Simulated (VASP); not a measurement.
# YAl3: single point with PBEsol+D3(BJ)

YAl3:

```
Y Al
1.0
     4.24003    0.00000    0.00000
     0.00000    4.24003    0.00000
     0.00000    0.00000    4.24003
Y Al
1 3
Direct
  0.00000 0.00000 0.00000
  0.00000 0.50000 0.50000
  0.50000 0.00000 0.50000
  0.50000 0.50000 0.00000
```

```yaml
Program: VASP 6.6.1
Task: single point
Functional: PBEsol
Dispersion: D3(BJ)
Potentials_or_basis: VASP PAW PBE potentials, release 64 (Y_sv, Al)
Cutoff: 500 eV
k_mesh: 6 × 6 × 6
Occupations: fermi-dirac, width 0.05 eV
Spin: no spin polarisation
```

```json
{
 "Pressure": "-4.1 GPa",
 "Band gap on the k mesh": "zero (bands 10 and 11 overlap by 2.60 eV)",
 "Dispersion energy per atom": "-0.357 eV"
}
```

Levels at points of the mesh, in eV from the Fermi level:
| k point | band 8 | band 9 | band 10 | band 11 | band 12 | band 13 |
| --- | --- | --- | --- | --- | --- | --- |
| (0.00, 0.00, 0.00) | -1.53 | -1.53 | -1.53 | 1.59 | 1.61 | 1.61 |
| (0.50, 0.00, 0.00) | -1.87 | -1.72 | 0.02 | 1.19 | 1.19 | 1.56 |
| (0.50, 0.50, 0.00) | -4.09 | -0.72 | -0.72 | 1.01 | 1.33 | 2.72 |
| (0.50, 0.50, 0.50) | -4.18 | -2.29 | -2.29 | -2.29 | 1.56 | 3.65 |

Wall time 30 s on 1 thread of Intel Xeon 8481C, with other jobs on the host, peak memory 0.2 GiB.

Caveat: three body term missing; the cell stands under tension; the PAW data sets were made with another functional, which shifts forces and pressure a little.
